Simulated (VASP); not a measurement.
# TiRh (P4/mmm) in VASP: further runs, part 2 of 3

VASP 6.6.1. Earlier steps stand in the parts before.

## Step 3: Electric field gradients, PBEsol (volume scaled by 1.02, crystal datasets)

Contents of INCAR:

```
  PREC = Accurate
  ENCUT = 520
  EDIFF = 1E-8
  ISMEAR = -1
  SIGMA = 0.05
  LREAL = False
  LASPH = True
  NELM = 100
  ALGO = Normal
  ISIF = 2
  LWAVE = False
  LCHARG = False
  GGA = PS
  LEFG = True
  NBANDS = 20
```

Contents of KPOINTS:

```
regular mesh
0
Gamma
  11 11 10
```

Contents of POSCAR:

```
TiRh
1.0
    3.0077886562      0.0000000000      0.0000000000
    0.0000000000      3.0077886562      0.0000000000
    0.0000000000      0.0000000000      3.3721860770
Ti Rh
1 1
Direct
    0.5000000000      0.5000000000      0.5000000000
    0.0000000000      0.0000000000      0.0000000000
```

Potentials or basis: VASP PAW PBE potentials, release 64 (Ti_sv, Rh_pv).

On the command line:

```bash
$ cat potpaw_PBE.64/Ti_sv/POTCAR potpaw_PBE.64/Rh_pv/POTCAR > POTCAR
$ mpirun -np 1 vasp_std > vasp.out
```

OUTCAR:

```text
PREC = Accurate
   ENCUT = 520
   EDIFF = 1E-8
   ISMEAR = -1
   LREAL = False
   LASPH = True
   NELM = 100
   ISIF = 2
   GGA = PS

 ion  position               nearest neighbor table
   1  0.500  0.500  0.500-   2 2.71   2 2.71   2 2.71   2 2.71   2 2.71   2 2.71   2 2.71   2 2.71

   2  0.000  0.000  0.000-   1 2.71   1 2.71   1 2.71   1 2.71   1 2.71   1 2.71   1 2.71   1 2.71

  LATTYP: Found a simple tetragonal cell.
 ALAT       =     3.0077886562
 C/A-ratio  =     1.1211512717

  Lattice vectors:

 A1 = (   3.0077886562,   0.0000000000,   0.0000000000)
 A2 = (   0.0000000000,   3.0077886562,   0.0000000000)
 A3 = (   0.0000000000,   0.0000000000,   3.3721860770)

Analysis of symmetry for initial positions (statically):
=====================================================================
 Subroutine PRICEL returns:
 Original cell was already a primitive cell.

 Routine SETGRP: Setting up the symmetry group for a
 simple tetragonal supercell.

 Subroutine GETGRP returns: Found 16 space group operations
 (whereof 16 operations were pure point group operations)
 out of a pool of 16 trial point group operations.

The static configuration has the point symmetry D_4h.

Analysis of symmetry for dynamics (positions and initial velocities):
=====================================================================
 Subroutine PRICEL returns:
 Original cell was already a primitive cell.

 Routine SETGRP: Setting up the symmetry group for a
 simple tetragonal supercell.

 Subroutine GETGRP returns: Found 16 space group operations
 (whereof 16 operations were pure point group operations)
 out of a pool of 16 trial point group operations.

The dynamic configuration has the point symmetry D_4h.

 Subroutine INISYM returns: Found 16 space group operations
 (whereof 16 operations are pure point group operations),
 and found     1 'primitive' translations

----------------------------------------------------------------------------------------

                                     Primitive cell

  volume of cell :      30.5075

  direct lattice vectors                    reciprocal lattice vectors
     3.007788656  0.000000000  0.000000000     0.332470168  0.000000000  0.000000000
     0.000000000  3.007788656  0.000000000     0.000000000  0.332470168  0.000000000
     0.000000000  0.000000000  3.372186077     0.000000000  0.000000000  0.296543541

  length of vectors
     3.007788656  3.007788656  3.372186077     0.332470168  0.332470168  0.296543541

  position of ions in fractional coordinates (direct lattice)
     0.500000000  0.500000000  0.500000000
     0.000000000  0.000000000  0.000000000

  ion indices of the primitive-cell ions
   primitive index   ion index
                 1           1
                 2           2

----------------------------------------------------------------------------------------

 KPOINTS: regular mesh

Automatic generation of k-mesh.
[... 65 lines left out ...]
   NELM   =    100;   NELMIN=  2; NELMDL= -5     # of ELM steps
   EDIFF  = 0.1E-07   stopping-criterion for ELM
   LREAL  =      F    real-space projection
   EDIFFG = 0.1E-06   stopping-criterion for IOM
   NSW    =      0    number of steps for IOM
   IBRION =     -1    ionic relax: 0-MD 1-quasi-New 2-CG
   NFREE  =      0    steps in history (QN), initial steepest desc. (CG)
   ISIF   =      2    stress and relaxation
   ISYM   =      2    0-nonsym 1-usesym 2-fastsym
   POTIM  = 0.5000    time-step for ionic-motion
   TEBEG  =    0.0;   TEEND  =   0.0 temperature during run
   PSTRESS=    0.0 pullay stress
   NELECT =      27.0000    total number of electrons
   NUPDOWN=      -1.0000    fix difference up-down
   EMIN   =  10.00;   EMAX   =-10.00  energy-range for DOS
   EFERMI =   0.00;   METHOD = LEGACY
   ISMEAR =    -1;   SIGMA  =   0.05  broadening in eV -4-tet -1-fermi 0-gaus
   EFERMI_NEDOS =   21; number of points for ismear=-14 and -15
   IALGO  =     38    algorithm
   IMIX   =      4    mixing-type and parameters
     AMIX     =   0.40;   BMIX     =  1.00
     AMIX_MAG =   1.60;   BMIX_MAG =  1.00
  volume/ion in A,a.u.               =      15.25       102.94
  Fermi-wavevector in a.u.,A,eV,Ry     =   1.571788  2.970249 33.613441  2.470518
  Thomas-Fermi vector in A             =   2.673320
   LORBIT       =      0    0 simple, 1 ext, 2 COOP (PROOUT), +10 PAW based schemes
   GGA     = PS    functional components
   LHFCALC =     F    Hartree Fock is set to
   AEXX    =    0.0000 exact exchange contribution
   IVDW    =     0    specifies the selected vdW correction
   LEPSILON=     F    determine dielectric tensor
   LRPA    =     F    only Hartree local field effects (RPA)
 non-spin polarized calculation
  energy-cutoff  :      520.00
  volume of cell :       30.51
 maximum number of plane-waves:       836
 NGX is ok and might be reduce to    24
   NGX = 11   NGY = 11   NGZ = 13

 number of electron      26.9999996 magnetization

 Free energy of the ion-electron system (eV)
  ---------------------------------------------------
  ext. energy  EPLUGINS =         0.00000000
  ---------------------------------------------------
  free energy    TOTEN  =       -17.92142049 eV

  energy without entropy =      -17.90210146  energy(sigma->0) =      -17.91176097

 E-fermi :  10.2867     XC(G=0): -12.9181

 val. band max:       10.2642091885   @ k =   0.0000   0.0000   0.4000
 cond. band min:      10.2907020911   @ k =   0.2727   0.0000   0.3000
 fundamental gap:      0.0264929027
 Fermi energy:        10.2866816900

 k-point     1 :       0.0000    0.0000    0.0000
  band No.  band energies     occupation
      1     -47.0071      2.00000
      2     -36.3569      2.00000
      3     -36.3377      2.00000
      4     -36.3377      2.00000
      5     -23.2899      2.00000
      6     -23.1925      2.00000
[... 541 lines left out ...]
     19      17.4990      0.00000
     20      18.3393      0.00000

 [... further k-points ...]
[... 5 lines left out ...]
  --------------------------------------------------------------------------------------
  -------------------------------------------------------------------------------------
  Total       -2.0902765     -2.0902765     -1.6131826      0.0000000      0.0000000     -0.0000000
  in kB     -109.7761908   -109.7761908    -84.7203881      0.0000000      0.0000000     -0.0000000
  external PRESSURE =    -101.4242566 kB  Pullay stress =       0.0000000 kB

 VOLUME and BASIS-vectors are now :
 -----------------------------------------------------------------------------
  energy-cutoff  :      520.00
  volume of cell :       30.51
      direct lattice vectors                 reciprocal lattice vectors
     3.007788656  0.000000000  0.000000000     0.332470168  0.000000000  0.000000000
     0.000000000  3.007788656  0.000000000     0.000000000  0.332470168  0.000000000
     0.000000000  0.000000000  3.372186077     0.000000000  0.000000000  0.296543541

 POSITION                                       TOTAL-FORCE (eV/Angst)
 -----------------------------------------------------------------------------------
      1.50389      1.50389      1.68609         0.000000      0.000000      0.000000
      0.00000      0.00000      0.00000         0.000000      0.000000      0.000000
 -----------------------------------------------------------------------------------
    total drift:                                0.000000      0.000000     -0.000000

  FREE ENERGIE OF THE ION-ELECTRON SYSTEM (eV)
  ---------------------------------------------------
  free  energy   TOTEN  =       -17.9214204884 eV

  energy  without entropy=      -17.9021014560  energy(sigma->0) =      -17.91176097

 Electric field gradients (V/A^2)
---------------------------------------------------------------------
 ion       V_xx      V_yy      V_zz      V_xy      V_xz      V_yz
---------------------------------------------------------------------
   1       1.751     1.751    -3.502     0.000     0.000     0.000
   2     -10.933   -10.933    21.865     0.000     0.000    -0.000
---------------------------------------------------------------------

 Electric field gradients after diagonalization (V/A^2)
 (convention: |V_zz| > |V_xx| > |V_yy|)
----------------------------------------------------------------------
 ion       V_xx      V_yy      V_zz     asymmetry (V_yy - V_xx)/ V_zz
----------------------------------------------------------------------
   1       1.751     1.751    -3.502       0.000
   2     -10.933   -10.933    21.865       0.000
----------------------------------------------------------------------

           NMR quadrupolar parameters

 Cq : quadrupolar parameter    Cq=e*Q*V_zz/h
 eta: asymmetry parameters     (V_yy - V_xx)/ V_zz
 Q  : nuclear electric quadrupole moment in mb (millibarn)
----------------------------------------------------------------------
 ion       Cq(MHz)       eta       Q (mb)
----------------------------------------------------------------------
   1      -0.008       0.000       1.000
   2       0.053       0.000       1.000
----------------------------------------------------------------------
```

OSZICAR:

```text
N       E                     dE             d eps       ncg     rms          rms(c)
DAV:   1     0.297118679831E+03    0.29712E+03   -0.14943E+04  5048   0.159E+03
DAV:   2    -0.142730901070E+01   -0.29855E+03   -0.29026E+03  5252   0.473E+02
DAV:   3    -0.196990187735E+02   -0.18272E+02   -0.17990E+02  8364   0.108E+02
DAV:   4    -0.203717120521E+02   -0.67269E+00   -0.67019E+00  6100   0.158E+01
DAV:   5    -0.203911490746E+02   -0.19437E-01   -0.19436E-01  6380   0.227E+00    0.123E+01
DAV:   6    -0.190500011986E+02    0.13411E+01   -0.13086E+01  5224   0.317E+01    0.111E+01
DAV:   7    -0.182476405412E+02    0.80236E+00   -0.13336E+01  5600   0.239E+01    0.427E+00
DAV:   8    -0.179191444736E+02    0.32850E+00   -0.11153E+00  5804   0.854E+00    0.124E+00
DAV:   9    -0.179257466362E+02   -0.66022E-02   -0.80512E-02  6248   0.192E+00    0.815E-01
DAV:  10    -0.179213552091E+02    0.43914E-02   -0.30245E-02  5704   0.146E+00    0.139E-01
DAV:  11    -0.179216994245E+02   -0.34422E-03   -0.94957E-04  5908   0.292E-01    0.133E-01
DAV:  12    -0.179214212618E+02    0.27816E-03   -0.94386E-04  5816   0.198E-01    0.267E-02
DAV:  13    -0.179214213138E+02   -0.52032E-07   -0.17547E-05  5616   0.408E-02    0.959E-03
DAV:  14    -0.179214206873E+02    0.62650E-06   -0.76027E-07  6380   0.927E-03    0.553E-03
DAV:  15    -0.179214204888E+02    0.19853E-06   -0.11153E-06  5724   0.838E-03    0.800E-04
DAV:  16    -0.179214204778E+02    0.10982E-07   -0.30495E-08  5432   0.187E-03    0.246E-04
DAV:  17    -0.179214204891E+02   -0.11326E-07   -0.30045E-09  3104   0.477E-04    0.135E-04
DAV:  18    -0.179214204884E+02    0.70122E-09   -0.84663E-10  2756   0.322E-04
   1 F= -.17921420E+02 E0= -.17911761E+02  d E =-.193190E-01
```

stdout:

```text
POSCAR found type information on POSCAR TiRh
 POSCAR found :  2 types and       2 ions
 scaLAPACK will be used
 -----------------------------------------------------------------------------
|                                                                             |
|                                                                             |
|     You enforced a specific xc type in the INCAR file but a different       |
|     I HOPE YOU KNOW WHAT YOU ARE DOING!                                     |
|                                                                             |
 -----------------------------------------------------------------------------

 LDA part: xc-table for (Slater+PW92), standard interpolation
 POSCAR, INCAR and KPOINTS ok, starting setup
 FFT: planning ... GRIDC
 FFT: planning ... GRID_SOFT
 FFT: planning ... GRID
 WAVECAR not read
 entering main loop
ion   1

ion   2
```

Run time: 61 s. Hardware: 1 thread of Intel Xeon Platinum 8559C (Emerald Rapids), shared host; peak memory 0.19 GiB.

What came out:

* Free energy: -17.9214 eV
* Pressure: -10.1 GPa
* Band gap on the k mesh: none (metal or under the smearing width)

Levels at points of the mesh, in eV from the Fermi level:
| k point | band 11 | band 12 | band 13 | band 14 | band 15 | band 16 |
| --- | --- | --- | --- | --- | --- | --- |
| (0.00, 0.00, 0.00) | -2.37 | -2.37 | -1.71 | 0.31 | 1.18 | 2.45 |
| (0.00, 0.00, 0.50) | -2.20 | -2.20 | -1.32 | -1.20 | -0.46 | 0.75 |

Electric field gradients, principal values (V/Å²):
| atom | Vxx | Vyy | Vzz |
| --- | --- | --- | --- |
| 1 Ti | 1.751 | 1.751 | -3.502 |
| 2 Rh | -10.933 | -10.933 | 21.865 |

Caveat: the PAW data sets were made with another functional, which shifts forces and pressure a little.

## Step 4: Electric field gradients, PBEsol (volume scaled by 1.04, crystal datasets)

Contents of INCAR:

```
PREC = Accurate
ENCUT = 520
EDIFF = 1E-8
ISMEAR = -1
SIGMA = 0.05
LREAL = F
LASPH = T
NELM = 60
ALGO = Normal
ISIF = 2
LWAVE = F
LCHARG = F
GGA = PS
LEFG = T
NBANDS = 20
```

Contents of KPOINTS:

```
Automatic mesh
0
Gamma
  11 11 10
```

Contents of POSCAR:

```
TiRh
1.0
    3.0273202986      0.0000000000      0.0000000000
    0.0000000000      3.0273202986      0.0000000000
    0.0000000000      0.0000000000      3.3940840028
Ti Rh
1 1
Direct
    0.5000000000      0.5000000000      0.5000000000
    0.0000000000      0.0000000000      0.0000000000
```

Potentials or basis: VASP PAW PBE potentials, release 64 (Ti_sv, Rh_pv).

On the command line:

```bash
$ cat potpaw_PBE.64/Ti_sv/POTCAR potpaw_PBE.64/Rh_pv/POTCAR > POTCAR
$ mpirun -np 1 vasp_std > vasp.out
```

OUTCAR:

```text
PREC = Accurate
   ENCUT = 520
   EDIFF = 1E-8
   ISMEAR = -1
   LREAL = F
   LASPH = T
   NELM = 60
   ISIF = 2
   GGA = PS

 ion  position               nearest neighbor table
   1  0.500  0.500  0.500-   2 2.73   2 2.73   2 2.73   2 2.73   2 2.73   2 2.73   2 2.73   2 2.73

   2  0.000  0.000  0.000-   1 2.73   1 2.73   1 2.73   1 2.73   1 2.73   1 2.73   1 2.73   1 2.73

  LATTYP: Found a simple tetragonal cell.
 ALAT       =     3.0273202986
 C/A-ratio  =     1.1211512718

  Lattice vectors:

 A1 = (   3.0273202986,   0.0000000000,   0.0000000000)
 A2 = (   0.0000000000,   3.0273202986,   0.0000000000)
 A3 = (   0.0000000000,   0.0000000000,   3.3940840028)

Analysis of symmetry for initial positions (statically):
=====================================================================
 Subroutine PRICEL returns:
 Original cell was already a primitive cell.

 Routine SETGRP: Setting up the symmetry group for a
[... 743 lines left out ...]
  volume of cell :       31.11
      direct lattice vectors                 reciprocal lattice vectors
     3.027320299  0.000000000  0.000000000     0.330325140  0.000000000  0.000000000
     0.000000000  3.027320299  0.000000000     0.000000000  0.330325140  0.000000000
     0.000000000  0.000000000  3.394084003     0.000000000  0.000000000  0.294630304

 POSITION                                       TOTAL-FORCE (eV/Angst)
 -----------------------------------------------------------------------------------
      1.51366      1.51366      1.69704         0.000000      0.000000      0.000000
      0.00000      0.00000      0.00000         0.000000      0.000000      0.000000
 -----------------------------------------------------------------------------------
    total drift:                                0.000000      0.000000     -0.000000

  FREE ENERGIE OF THE ION-ELECTRON SYSTEM (eV)
  ---------------------------------------------------
  free  energy   TOTEN  =       -17.8781534551 eV

  energy  without entropy=      -17.8582921987  energy(sigma->0) =      -17.86822283

 Electric field gradients (V/A^2)
---------------------------------------------------------------------
 ion       V_xx      V_yy      V_zz      V_xy      V_xz      V_yz
---------------------------------------------------------------------
   1       1.571     1.571    -3.141     0.000    -0.000    -0.000
   2      -9.907    -9.907    19.814     0.000    -0.000    -0.000
---------------------------------------------------------------------

 Electric field gradients after diagonalization (V/A^2)
 (convention: |V_zz| > |V_xx| > |V_yy|)
----------------------------------------------------------------------
 ion       V_xx      V_yy      V_zz     asymmetry (V_yy - V_xx)/ V_zz
----------------------------------------------------------------------
   1       1.571     1.571    -3.141       0.000
   2      -9.907    -9.907    19.814       0.000
----------------------------------------------------------------------

           NMR quadrupolar parameters

 Cq : quadrupolar parameter    Cq=e*Q*V_zz/h
 eta: asymmetry parameters     (V_yy - V_xx)/ V_zz
 Q  : nuclear electric quadrupole moment in mb (millibarn)
----------------------------------------------------------------------
 ion       Cq(MHz)       eta       Q (mb)
----------------------------------------------------------------------
   1      -0.008       0.000       1.000
   2       0.048       0.000       1.000
----------------------------------------------------------------------
```

stdout:

```text
POSCAR found type information on POSCAR TiRh
 POSCAR found :  2 types and       2 ions
 scaLAPACK will be used
 -----------------------------------------------------------------------------
|                                                                             |
|                                                                             |
|     You enforced a specific xc type in the INCAR file but a different       |
|     I HOPE YOU KNOW WHAT YOU ARE DOING!                                     |
|                                                                             |
 -----------------------------------------------------------------------------

 LDA part: xc-table for (Slater+PW92), standard interpolation
 POSCAR, INCAR and KPOINTS ok, starting setup
 FFT: planning ... GRIDC
 FFT: planning ... GRID_SOFT
 FFT: planning ... GRID
 WAVECAR not read
 entering main loop
ion   1

ion   2
```

Run time: 42 s. Hardware: 1 thread of Intel Xeon Platinum 8559C (Emerald Rapids), shared host; peak memory 0.2 GiB.

Results:

| Quantity | Value |
| --- | --- |
| Free energy | -17.8782 eV |
| Pressure | -13.2 GPa |
| Band gap on the k mesh | none (metal or under the smearing width) |

Stress tensor (GPa, compression positive):
```
-13.91   0.00   0.00
  0.00 -13.91   0.00
  0.00   0.00 -11.65
```

Electric field gradients, principal values (V/Å²):
| atom | Vxx | Vyy | Vzz |
| --- | --- | --- | --- |
| 1 Ti | 1.571 | 1.571 | -3.141 |
| 2 Rh | -9.907 | -9.907 | 19.814 |

Caveat: the PAW data sets were made with another functional, which shifts forces and pressure a little.

(Continued in part 3 of 3.)
